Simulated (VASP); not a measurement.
# ScCu (Pm-3m) in VASP: electric field gradients with LDA

Aim: the electric field gradients of ScCu with LDA.

Program: VASP 6.6.1. These are calculated values, not measurements. Logs are shortened: lines on timing, memory, paths and dates and some standing lists are left out, and cuts for length are marked.

### Step 1. The cell of the first run

Symmetry: Pm-3m, No. 221, cubic system. The conventional cell has a = 3.212 Å, b = 3.212 Å, c = 3.212 Å, α = 90.00°, β = 90.00°, γ = 90.00°. Around Sc (site symmetry m-3m) lie 8 Cu at 2.78 Å. Cu (site symmetry m-3m) is surrounded by 8 Sc at 2.78 Å.

### Step 2. Electric field gradients, LDA (functional lda, volume scaled by 0.96, PAW files)

Contents of INCAR:

```
SYSTEM = ScCu
PREC = Accurate
ENCUT = 520
EDIFF = 1E-8
ISMEAR = -1
SIGMA = 0.05
LREAL = .False.
LASPH = .True.
NELM = 100
ALGO = Normal
ISIF = 2
LWAVE = .False.
LCHARG = .False.
LEFG = .True.
NBANDS = 18
```

Contents of KPOINTS:

```
Automatic mesh
0
Gamma
  13 13 13
  0 0 0
```

Contents of POSCAR:

```
ScCu
1.0
    3.2119946056      0.0000000000      0.0000000000
    0.0000000000      3.2119946056      0.0000000000
    0.0000000000      0.0000000000      3.2119946056
Sc Cu
1 1
Direct
    0.5000000000      0.5000000000      0.5000000000
    0.0000000000      0.0000000000      0.0000000000
```

Potentials or basis: VASP PAW LDA potentials, release 64 (Sc_sv, Cu).

Launch:

```bash
$ cat potpaw_LDA.64/Sc_sv/POTCAR potpaw_LDA.64/Cu/POTCAR > POTCAR
$ mpirun -np 1 vasp_std > vasp.out
```

OUTCAR:

```text
SYSTEM = ScCu
   PREC = Accurate
   ENCUT = 520
   EDIFF = 1E-8
   ISMEAR = -1
   LREAL = .False.
   LASPH = .True.
   NELM = 100
   ISIF = 2

 ion  position               nearest neighbor table
   1  0.500  0.500  0.500-   2 2.78   2 2.78   2 2.78   2 2.78   2 2.78   2 2.78   2 2.78   2 2.78

   2  0.000  0.000  0.000-   1 2.78   1 2.78   1 2.78   1 2.78   1 2.78   1 2.78   1 2.78   1 2.78

  LATTYP: Found a simple cubic cell.
 ALAT       =     3.2119946056

  Lattice vectors:

 A1 = (   3.2119946056,   0.0000000000,   0.0000000000)
 A2 = (   0.0000000000,   3.2119946056,   0.0000000000)
 A3 = (   0.0000000000,   0.0000000000,   3.2119946056)

Analysis of symmetry for initial positions (statically):
=====================================================================
 Subroutine PRICEL returns:
 Original cell was already a primitive cell.

 Routine SETGRP: Setting up the symmetry group for a
 simple cubic supercell.

 Subroutine GETGRP returns: Found 48 space group operations
 (whereof 48 operations were pure point group operations)
 out of a pool of 48 trial point group operations.

The static configuration has the point symmetry O_h .

Analysis of symmetry for dynamics (positions and initial velocities):
=====================================================================
 Subroutine PRICEL returns:
 Original cell was already a primitive cell.

 Routine SETGRP: Setting up the symmetry group for a
 simple cubic supercell.

 Subroutine GETGRP returns: Found 48 space group operations
 (whereof 48 operations were pure point group operations)
 out of a pool of 48 trial point group operations.

The dynamic configuration has the point symmetry O_h .

 Subroutine INISYM returns: Found 48 space group operations
 (whereof 48 operations are pure point group operations),
 and found     1 'primitive' translations

----------------------------------------------------------------------------------------

                                     Primitive cell

  volume of cell :      33.1379

  direct lattice vectors                    reciprocal lattice vectors
     3.211994606  0.000000000  0.000000000     0.311333026  0.000000000  0.000000000
     0.000000000  3.211994606  0.000000000     0.000000000  0.311333026  0.000000000
     0.000000000  0.000000000  3.211994606     0.000000000  0.000000000  0.311333026

[... 115 lines left out ...]
  energy-cutoff  :      520.00
  volume of cell :       33.14
 maximum number of plane-waves:       912
 NGX is ok and might be reduce to    24
   NGX = 11   NGY = 11   NGZ = 11

 number of electron      22.0000019 magnetization

 Free energy of the ion-electron system (eV)
  ---------------------------------------------------
  ext. energy  EPLUGINS =         0.00000000
  ---------------------------------------------------
  free energy    TOTEN  =       -11.95447664 eV

  energy without entropy =      -11.94216499  energy(sigma->0) =      -11.94832082

 E-fermi :   5.6001     XC(G=0): -11.6309

 val. band max:        5.5873596567   @ k =   0.3077   0.2308   0.1538
 cond. band min:       5.6004119508   @ k =   0.3077   0.3077   0.1538
 fundamental gap:      0.0130522940
 Fermi energy:         5.6000673824

 k-point     1 :       0.0000    0.0000    0.0000
  band No.  band energies     occupation
      1     -43.3722      2.00000
      2     -22.2224      2.00000
      3     -22.2224      2.00000
      4     -22.2224      2.00000
      5      -1.5868      2.00000
      6       1.5938      2.00000
[... 481 lines left out ...]
      5       1.1558      2.00000
      6       1.7436      2.00000
[... 10 lines left out ...]
     17      12.7460      0.00000
     18      15.2545      0.00000

 [... further k-points ...]
[... 5 lines left out ...]
  --------------------------------------------------------------------------------------
  -------------------------------------------------------------------------------------
  Total       -0.7670595     -0.7670595     -0.7670595      0.0000000      0.0000000     -0.0000000
  in kB      -37.0864475    -37.0864475    -37.0864475      0.0000000      0.0000000     -0.0000000
  external PRESSURE =     -37.0864475 kB  Pullay stress =       0.0000000 kB

 VOLUME and BASIS-vectors are now :
 -----------------------------------------------------------------------------
  energy-cutoff  :      520.00
  volume of cell :       33.14
      direct lattice vectors                 reciprocal lattice vectors
     3.211994606  0.000000000  0.000000000     0.311333026  0.000000000  0.000000000
     0.000000000  3.211994606  0.000000000     0.000000000  0.311333026  0.000000000
     0.000000000  0.000000000  3.211994606     0.000000000  0.000000000  0.311333026

 POSITION                                       TOTAL-FORCE (eV/Angst)
 -----------------------------------------------------------------------------------
      1.60600      1.60600      1.60600         0.000000      0.000000      0.000000
      0.00000      0.00000      0.00000         0.000000      0.000000      0.000000
 -----------------------------------------------------------------------------------
    total drift:                                0.000000      0.000000     -0.000000

  FREE ENERGIE OF THE ION-ELECTRON SYSTEM (eV)
  ---------------------------------------------------
  free  energy   TOTEN  =       -11.9544766446 eV

  energy  without entropy=      -11.9421649888  energy(sigma->0) =      -11.94832082

 Electric field gradients (V/A^2)
---------------------------------------------------------------------
 ion       V_xx      V_yy      V_zz      V_xy      V_xz      V_yz
---------------------------------------------------------------------
   1       0.000     0.000    -0.000     0.000     0.000    -0.000
   2       0.000     0.000    -0.000    -0.000     0.000     0.000
---------------------------------------------------------------------

 Electric field gradients after diagonalization (V/A^2)
 (convention: |V_zz| > |V_xx| > |V_yy|)
----------------------------------------------------------------------
 ion       V_xx      V_yy      V_zz     asymmetry (V_yy - V_xx)/ V_zz
----------------------------------------------------------------------
   1       0.000     0.000    -0.000       0.349
   2       0.000     0.000    -0.000       0.199
----------------------------------------------------------------------

           NMR quadrupolar parameters

 Cq : quadrupolar parameter    Cq=e*Q*V_zz/h
 eta: asymmetry parameters     (V_yy - V_xx)/ V_zz
 Q  : nuclear electric quadrupole moment in mb (millibarn)
----------------------------------------------------------------------
 ion       Cq(MHz)       eta       Q (mb)
----------------------------------------------------------------------
   1      -0.000       0.349       1.000
   2      -0.000       0.199       1.000
----------------------------------------------------------------------
```

stdout:

```text
POSCAR found type information on POSCAR ScCu
 POSCAR found :  2 types and       2 ions
 scaLAPACK will be used
 LDA part: xc-table for (Slater(with rela. corr.)+CA(PZ))
 , standard interpolation
 POSCAR, INCAR and KPOINTS ok, starting setup
 FFT: planning ... GRIDC
 FFT: planning ... GRID_SOFT
 FFT: planning ... GRID
 WAVECAR not read
 entering main loop
ion   1

ion   2
```

Wall time 22 s (1 thread of AMD EPYC 9R45 (Zen 5), shared host); peak memory 0.13 GiB.

What came out:

- Free energy: -11.9545 eV
- Pressure: -3.7 GPa
- Band gap on the k mesh: none (metal or under the smearing width)

Electric field gradients, principal values (V/Å²):
| atom | Vxx | Vyy | Vzz |
| --- | --- | --- | --- |
| 1 Sc | 0.000 | 0.000 | 0.000 |
| 2 Cu | 0.000 | 0.000 | 0.000 |
